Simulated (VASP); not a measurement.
# Adsorption of C2H2 on the (0 0 1) face of PtSe2

Wanted: the adsorption energy and geometry of C2H2 on the (0 0 1) face of PtSe2. The molecule starts over a hollow site, flat. The start is a cell from a database of measured crystal structures.

Main program and level: VASP 6.6.1; PBEsol; plane waves and PAW (Se, Pt), in the first sound run; inputs show where later runs differ.

The database entry behind the starting cell has ideal inner coordinates that were not refined, so it need not match the best structure at ambient conditions.

**1. The structure**

The cell holds 12 atoms: 8 Se and 4 Pt. Its edges and angles: a = 7.448 Å, b = 7.448 Å, c = 20.531 Å, α = 90.0°, β = 90.0°, γ = 120.0°. It derives from PtSe2. the (0 0 1) slab of PtSe2, cut from the database cell. Vacuum lies along c.

**2. Relaxing the slab**

The free atoms relax, while those held by selective dynamics keep their cut positions.

Input file INCAR:

```
SYSTEM = PtSe2
PREC = Normal
ENCUT = 400
EDIFF = 1E-05
NELM = 120
ISMEAR = 0
SIGMA = 0.05
LREAL = Auto
ALGO = Fast
GGA = PS
NBANDS = 56
LASPH = .TRUE.
LORBIT = 11
LWAVE = .FALSE.
LCHARG = .FALSE.
NCORE = 4
IBRION = 2
NSW = 40
ISIF = 2
EDIFFG = -0.03
POTIM = 0.4
MAXMIX = 40
IDIPOL = 3
LDIPOL = .TRUE.
DIPOL = 0.5 0.5 0.454
```

Input file POSCAR:

```
PtSe2
1.0
    7.4480012092      0.0000000000      0.0000000000
   -3.7240006046      6.4501582546      0.0000000000
    0.0000000000      0.0000000000     20.5310000000
Se Pt
8 4
Selective dynamics
Direct
    0.3333333300      0.1666666700      0.3920900100  F F F
    0.3333333300      0.6666666700      0.3920900100  F F F
    0.8333333300      0.1666666700      0.3920900100  F F F
    0.8333333300      0.6666666700      0.3920900100  F F F
    0.1666666700      0.3333333300      0.5153670100  T T T
    0.1666666700      0.8333333300      0.5153670100  T T T
    0.6666666700      0.3333333300      0.5153670100  T T T
    0.6666666700      0.8333333300      0.5153670100  T T T
    0.0000000000      0.0000000000      0.4537285100  T T T
    0.0000000000      0.5000000000      0.4537285100  T T T
    0.5000000000      0.0000000000      0.4537285100  T T T
    0.5000000000      0.5000000000      0.4537285100  T T T
```

Input file KPOINTS:

```
Automatic mesh
0
Gamma
3 3 1
0 0 0
```

The projector-augmented-wave data sets are Se and Pt (PBE family, release 64).

Run with:

```bash
$ mpirun -np 4 vasp_std
```

The log of the run:

```text
[banner, memory and clock lines left out]
running    4 mpi-ranks, on    1 nodes
 distrk:  each k-point on    4 cores,    1 groups
 distr:  one band on    4 cores,    1 groups

 POSCAR found type information on POSCAR SePt
 POSCAR found :  2 types and      12 ions
|                                                                             |
|               ----> ADVICE to this user running VASP <----                  |
|                                                                             |
|     You enforced a specific xc type in the INCAR file but a different       |
|     [... a line on the potential file left out ...]
|     I HOPE YOU KNOW WHAT YOU ARE DOING!                                     |
|                                                                             |

 LDA part: xc-table for (Slater+PW92), standard interpolation
 POSCAR, INCAR and KPOINTS ok, starting setup
 FFT: planning ... GRIDC
 FFT: planning ... GRID_SOFT
 FFT: planning ... GRID
 WAVECAR not read
 entering main loop
       N       E                     dE             d eps       ncg     rms          rms(c)
DAV:   1     0.678821165993E+03    0.67882E+03   -0.26024E+04   336   0.957E+02
DAV:   2     0.332281931898E+02   -0.64559E+03   -0.61932E+03   504   0.203E+02
DAV:   3    -0.641020539789E+02   -0.97330E+02   -0.96118E+02   400   0.877E+01
DAV:   4    -0.667721560013E+02   -0.26701E+01   -0.26454E+01   424   0.164E+01
DAV:   5    -0.668325983019E+02   -0.60442E-01   -0.60357E-01   440   0.235E+00    0.264E+01
RMM:   6    -0.638858483081E+02    0.29467E+01   -0.19308E+01   336   0.147E+01    0.135E+01
RMM:   7    -0.632500591447E+02    0.63579E+00   -0.26372E+00   336   0.632E+00    0.629E+00
RMM:   8    -0.630999714142E+02    0.15009E+00   -0.27165E-01   338   0.210E+00    0.961E-01
RMM:   9    -0.630964000823E+02    0.35713E-02   -0.10518E-01   342   0.106E+00    0.353E-01
RMM:  10    -0.630971343243E+02   -0.73424E-03   -0.13552E-02   348   0.394E-01    0.270E-01
RMM:  11    -0.630980835233E+02   -0.94920E-03   -0.45536E-03   365   0.190E-01    0.251E-01
RMM:  12    -0.630974708933E+02    0.61263E-03   -0.21234E-03   336   0.156E-01    0.764E-02
RMM:  13    -0.630975166304E+02   -0.45737E-04   -0.38892E-04   357   0.525E-02    0.530E-02
RMM:  14    -0.630975856724E+02   -0.69042E-04   -0.94229E-05   322   0.290E-02    0.155E-02
RMM:  15    -0.630977179156E+02   -0.13224E-03   -0.11182E-04   295   0.251E-02    0.620E-02
RMM:  16    -0.630977740439E+02   -0.56128E-04   -0.26796E-05   228   0.144E-02    0.190E-02
RMM:  17    -0.630978647939E+02   -0.90750E-04   -0.13617E-05   208   0.992E-03    0.126E-02
RMM:  18    -0.630978947063E+02   -0.29912E-04   -0.36441E-06   205   0.578E-03    0.167E-03
RMM:  19    -0.630979390355E+02   -0.44329E-04   -0.49244E-06   169   0.501E-03    0.136E-03
RMM:  20    -0.630979467840E+02   -0.77484E-05   -0.88682E-07    88   0.279E-03
   1 F= -.63097947E+02 E0= -.63097947E+02  d E =-.630979E+02
 curvature:   0.00 expect dE= 0.000E+00 dE for cont linesearch  0.000E+00
 trial: gam= 0.00000 g(F)=  0.738E-02 g(S)=  0.000E+00 ort = 0.000E+00 (trialstep = 0.100E+01)
 search vector abs. value=  0.738E-02
 bond charge predicted
       N       E                     dE             d eps       ncg     rms          rms(c)
DAV:   1    -0.631024330003E+02   -0.44940E-02   -0.24870E-01   384   0.159E+00    0.209E-01
RMM:   2    -0.631032848048E+02   -0.85180E-03   -0.12974E-02   338   0.372E-01    0.332E-01
RMM:   3    -0.631033663932E+02   -0.81588E-04   -0.28050E-03   336   0.204E-01    0.927E-02
RMM:   4    -0.631034007840E+02   -0.34391E-04   -0.51634E-04   346   0.755E-02    0.726E-02
RMM:   5    -0.631034034812E+02   -0.26972E-05   -0.11156E-04   316   0.384E-02    0.635E-02
RMM:   6    -0.631033972617E+02    0.62195E-05   -0.33642E-05   233   0.189E-02
   2 F= -.63103397E+02 E0= -.63103397E+02  d E =-.545048E-02
[...]
3 F= -.63104930E+02 E0= -.63104930E+02  d E =-.698302E-02
[...]
4 F= -.63107562E+02 E0= -.63107562E+02  d E =-.263204E-02
 trial-energy change:   -0.002632  1 .order   -0.003506   -0.004657   -0.002355
 step:   2.3409(harm=  2.3409)  dis= 0.01320  next Energy=   -63.109640 (dE=-0.471E-02)
 bond charge predicted
       N       E                     dE             d eps       ncg     rms          rms(c)
DAV:   1    -0.631062983902E+02    0.12724E-02   -0.10796E+00   368   0.328E+00    0.226E-01
RMM:   2    -0.631076451526E+02   -0.13468E-02   -0.14270E-02   336   0.553E-01    0.645E-02
RMM:   3    -0.631079494568E+02   -0.30430E-03   -0.26919E-03   345   0.230E-01    0.231E-02
RMM:   4    -0.631080472769E+02   -0.97820E-04   -0.81980E-04   418   0.103E-01    0.193E-02
RMM:   5    -0.631080544240E+02   -0.71471E-05   -0.44373E-05   247   0.230E-02
   5 F= -.63108054E+02 E0= -.63108054E+02  d E =-.312462E-02
 curvature:  -1.67 expect dE=-0.159E-03 dE for cont linesearch -0.111E-03
 trial: gam=-0.04371 g(F)=  0.949E-04 g(S)=  0.000E+00 ort = 0.617E-03 (trialstep = 0.139E+01)
 search vector abs. value=  0.520E-04
 reached required accuracy - stopping structural energy minimisation
```

Wall time 49 s (4 MPI ranks of Intel Xeon 6975P-C (Granite Rapids), shared host); peak memory 0.8 GiB.

Lines that name or quote the potential files are left out of all logs, and their timing lines are given in words.

Parts of OUTCAR (step 2):

```text
ion  position               nearest neighbor table
   1  0.333  0.167  0.392-   9 2.49  12 2.49  11 2.49
   2  0.333  0.667  0.392-  10 2.49  11 2.49  12 2.49
   3  0.833  0.167  0.392-  11 2.49  10 2.49   9 2.49
   4  0.833  0.667  0.392-  12 2.49   9 2.49  10 2.49
   5  0.167  0.333  0.515-  12 2.49   9 2.49  10 2.49
   6  0.167  0.833  0.515-  11 2.49  10 2.49   9 2.49
   7  0.667  0.333  0.515-  10 2.49  11 2.49  12 2.49
   8  0.667  0.833  0.515-   9 2.49  12 2.49  11 2.49
   9  0.000  0.000  0.454-   1 2.49   8 2.49   5 2.49   4 2.49   6 2.49   3 2.49
  10  0.000  0.500  0.454-   2 2.49   7 2.49   6 2.49   3 2.49   4 2.49   5 2.49
  11  0.500  0.000  0.454-   3 2.49   6 2.49   2 2.49   7 2.49   1 2.49   8 2.49
  12  0.500  0.500  0.454-   4 2.49   5 2.49   1 2.49   8 2.49   7 2.49   2 2.49

  LATTYP: Found a hexagonal cell.
 ALAT       =     7.4480012092
 C/A-ratio  =     2.7565784998

 Subroutine GETGRP returns: Found 12 space group operations
 (whereof  6 operations were pure point group operations)

The static configuration has the point symmetry C_3v.
 The point group associated with its full space group is D_3d.

 Found      3 irreducible k-points:

   k-points           NKPTS =      3   k-points in BZ     NKDIM =      3   number of bands    NBANDS=     56

   dimension x,y,z NGX =    36 NGY =   36 NGZ =  100
   dimension x,y,z NGXF=    72 NGYF=   72 NGZF=  200

   ENCUT  =  400.0 eV  29.40 Ry    5.42 a.u.  12.15 12.15 33.48*2*pi/ulx,y,z

   NELECT =      88.0000    total number of electrons

 k-points in reciprocal lattice and weights: Automatic mesh
   0.00000000  0.00000000  0.00000000       0.111
   0.33333333  0.00000000  0.00000000       0.667
   0.33333333  0.33333333  0.00000000       0.222

 dipolmoment           0.000000      0.000000      0.000063 electrons x Angstroem

 average (electrostatic) potential at core
       1 -60.9031       2 -60.9031       3 -60.9031       4 -60.9031       5 -60.9019
       6 -60.9019       7 -60.9019       8 -60.9019       9 -76.9334      10 -76.9334
      11 -76.9334      12 -76.9334

 E-fermi :  -2.7909

 k-point     1 :       0.0000    0.0000    0.0000
  band No.  band energies     occupation
    ...
     40      -4.4048      2.00000
     41      -4.2068      2.00000
     42      -3.6018      2.00000
     43      -3.0683      2.00000
     44      -3.0683      2.00000
     45      -0.5680      0.00000
     46      -0.5680      0.00000
     47      -0.5680      0.00000
     48      -0.2084      0.00000
     49      -0.2084      0.00000
    ...

 k-point     2 :       0.3333    0.0000    0.0000
  band No.  band energies     occupation
    ...
     40      -3.6574      2.00000
     41      -3.5499      2.00000
     42      -3.2346      2.00000
     43      -3.1511      2.00000
     44      -3.1485      2.00000
     45      -1.3525      0.00000
     46      -1.2055      0.00000
     47      -1.1707      0.00000
     48      -1.1707      0.00000
     49      -0.6961      0.00000
    ...

 k-point     3 :       0.3333    0.3333    0.0000
  band No.  band energies     occupation
    ...
     40      -3.7528      2.00000
     41      -3.7528      2.00000
     42      -3.0218      2.00000
     43      -3.0218      2.00000
     44      -3.0218      2.00000
     45      -1.2156      0.00000
     46      -1.2156      0.00000
     47      -1.2156      0.00000
     48      -1.1869      0.00000
     49      -1.1814      0.00000
    ...

  Total       -1.3061838     -1.3061838      0.3156277      0.0000000      0.0000000      0.0000000
  in kB       -2.1217522     -2.1217522      0.5127026      0.0000000      0.0000000      0.0000000
  external PRESSURE =      -1.2436006 kB  Pullay stress =       0.0000000 kB

  energy-cutoff  :      400.00
  volume of cell :      986.33
      direct lattice vectors                 reciprocal lattice vectors
     7.448001209  0.000000000  0.000000000     0.134264210  0.077517478  0.000000000
    -3.724000605  6.450158255  0.000000000     0.000000000  0.155034956  0.000000000
     0.000000000  0.000000000 20.531000000     0.000000000  0.000000000  0.048706834

 POSITION                                       TOTAL-FORCE (eV/Angst)
 -----------------------------------------------------------------------------------
      1.86200      1.07503      8.05000         0.000000      0.000000     -0.030593
     -0.00000      4.30011      8.05000         0.000000     -0.000000     -0.030593
      5.58600      1.07503      8.05000        -0.000000      0.000000     -0.030593
      3.72400      4.30011      8.05000        -0.000000      0.000000     -0.030593
      0.00000      2.15005     10.60742        -0.000000      0.000000      0.023861
     -1.86200      5.37513     10.60742        -0.000000      0.000000      0.023861
      3.72400      2.15005     10.60742         0.000000      0.000000      0.023861
      1.86200      5.37513     10.60742         0.000000      0.000000      0.023861
      0.00000      0.00000      9.32739        -0.000000     -0.000000      0.006731
     -1.86200      3.22508      9.32739        -0.000000     -0.000000      0.006731
      3.72400      0.00000      9.32739        -0.000000     -0.000000      0.006731
      1.86200      3.22508      9.32739        -0.000000     -0.000000      0.006731
 -----------------------------------------------------------------------------------
    total drift:                               -0.000002     -0.000001     -0.258280

  FREE ENERGIE OF THE ION-ELECTRON SYSTEM (eV)
  ---------------------------------------------------
  free  energy   TOTEN  =       -63.1080544240 eV

  energy  without entropy=      -63.1080544240  energy(sigma->0) =      -63.10805442

 reached required accuracy - stopping structural energy minimisation

 vacuum level on the upper side and lower side of the slab         2.607         2.575

 total charge
# of ion       s       p       d       tot
------------------------------------------
    1        1.477   2.248   0.061   3.786
    2        1.477   2.248   0.061   3.786
    3        1.477   2.248   0.061   3.786
    4        1.477   2.248   0.061   3.786
    5        1.477   2.248   0.060   3.786
    6        1.477   2.248   0.060   3.786
    7        1.477   2.248   0.060   3.786
    8        1.477   2.248   0.060   3.786
    9        0.682   0.721   8.011   9.414
   10        0.682   0.721   8.011   9.414
   11        0.682   0.721   8.011   9.414
   12        0.682   0.721   8.011   9.414
--------------------------------------------------
tot         14.544  20.871  32.527  67.942
```

CONTCAR:

```
PtSe2
   1.00000000000000
     7.4480012092000001    0.0000000000000000    0.0000000000000000
    -3.7240006046000000    6.4501582545999998    0.0000000000000000
     0.0000000000000000    0.0000000000000000   20.5309999999999988
  Se              Pt
     8     4
Selective dynamics
Direct
     0.3333333300000021    0.1666666699999979    0.3920900099999969   F   F   F
     0.3333333300000021    0.6666666699999979    0.3920900099999969   F   F   F
     0.8333333300000021    0.1666666699999979    0.3920900099999969   F   F   F
     0.8333333300000021    0.6666666699999979    0.3920900099999969   F   F   F
     0.1666666699999979    0.3333333300000021    0.5166539441098916   T   T   T
     0.1666666699999979    0.8333333300000021    0.5166539441098916   T   T   T
     0.6666666699999979    0.3333333300000021    0.5166539441098916   T   T   T
     0.6666666699999979    0.8333333300000021    0.5166539441098916   T   T   T
     0.0000000000000000    0.0000000000000000    0.4543073972088339   T   T   T
     0.0000000000000000    0.5000000000000000    0.4543073972088339   T   T   T
     0.5000000000000000    0.0000000000000000    0.4543073972088339   T   T   T
     0.5000000000000000    0.5000000000000000    0.4543073972088339   T   T   T
```

The gap is read on the k-mesh alone, so it is an upper bound where the band edges lie off the mesh. The PAW data sets were made with PBE, which is usual practice but a small mismatch for other functionals. The run keeps the 6 symmetry operations of its start, so it cannot find a distortion of lower symmetry.

The steps of the relaxation:

| step | energy less that of the first step (eV) | largest force (eV/Å) |
| --- | --- | --- |
| 1 | 0.0000 | 0.2178 |
| 2 | -0.0055 | 0.1096 |
| 3 | -0.0070 | 0.1548 |
| 4 | -0.0096 | 0.0613 |
| 5 | -0.0101 | 0.0239 |

The atoms that moved most (Å):

| atom | dx | dy | dz | length |
| --- | --- | --- | --- | --- |
| Se8 | 0.000 | 0.000 | 0.026 | 0.026 |
| Se7 | 0.000 | 0.000 | 0.026 | 0.026 |
| Se6 | 0.000 | 0.000 | 0.026 | 0.026 |
| Se5 | 0.000 | 0.000 | 0.026 | 0.026 |
| Pt12 | 0.000 | 0.000 | 0.012 | 0.012 |
| Pt11 | 0.000 | 0.000 | 0.012 | 0.012 |
| Pt10 | 0.000 | 0.000 | 0.012 | 0.012 |
| Pt9 | 0.000 | 0.000 | 0.012 | 0.012 |

The relaxed structure:

```xyz
12
Lattice="7.4480 0.0000 0.0000 -3.7240 6.4502 0.0000 0.0000 0.0000 20.5310" Properties=species:S:1:pos:R:3
Se    1.8620    1.0750    8.0500
Se    0.0000    4.3001    8.0500
Se    5.5860    1.0750    8.0500
Se    3.7240    4.3001    8.0500
Se    0.0000    2.1501   10.6074
Se   -1.8620    5.3751   10.6074
Se    3.7240    2.1501   10.6074
Se    1.8620    5.3751   10.6074
Pt    0.0000    0.0000    9.3274
Pt   -1.8620    3.2251    9.3274
Pt    3.7240    0.0000    9.3274
Pt    1.8620    3.2251    9.3274
```

Numbers from this step:

```
electronic cycles              : 45
electrons                      : 88
free energy (TOTEN)            : -63.1081 eV
Fermi energy                   : -2.791 eV
metallic                       : no
dipole moment                  : 0, 0, 6.30e-5 e·Å
gap on the k-mesh              : 1.669 eV
least direct gap on the k-mesh : 1.796 eV
```

The run ended after 5 ionic steps, 0.010 eV below its first step, once the forces on the free atoms met EDIFFG = -0.03.

[end of part 1 of 6]

[Lines on the potential files, build, host, timing and source positions are cut from VASP's logs without a mark.]

[Logs are printed without paths, hosts, clocks, repeated set-up lines and the standing remarks that a program may print on its own settings, such as how far it seeks lower states.]

[Hosts, paths, dates, database ids (printed as entryN), source tags and the programs' standing remarks are cut or masked in the printed files.]

[Runs that stopped without an error message from VASP are left out.]

[In band tables of VASP the shares of atoms and orbitals are scaled to a sum of 1 inside the atoms' spheres.]
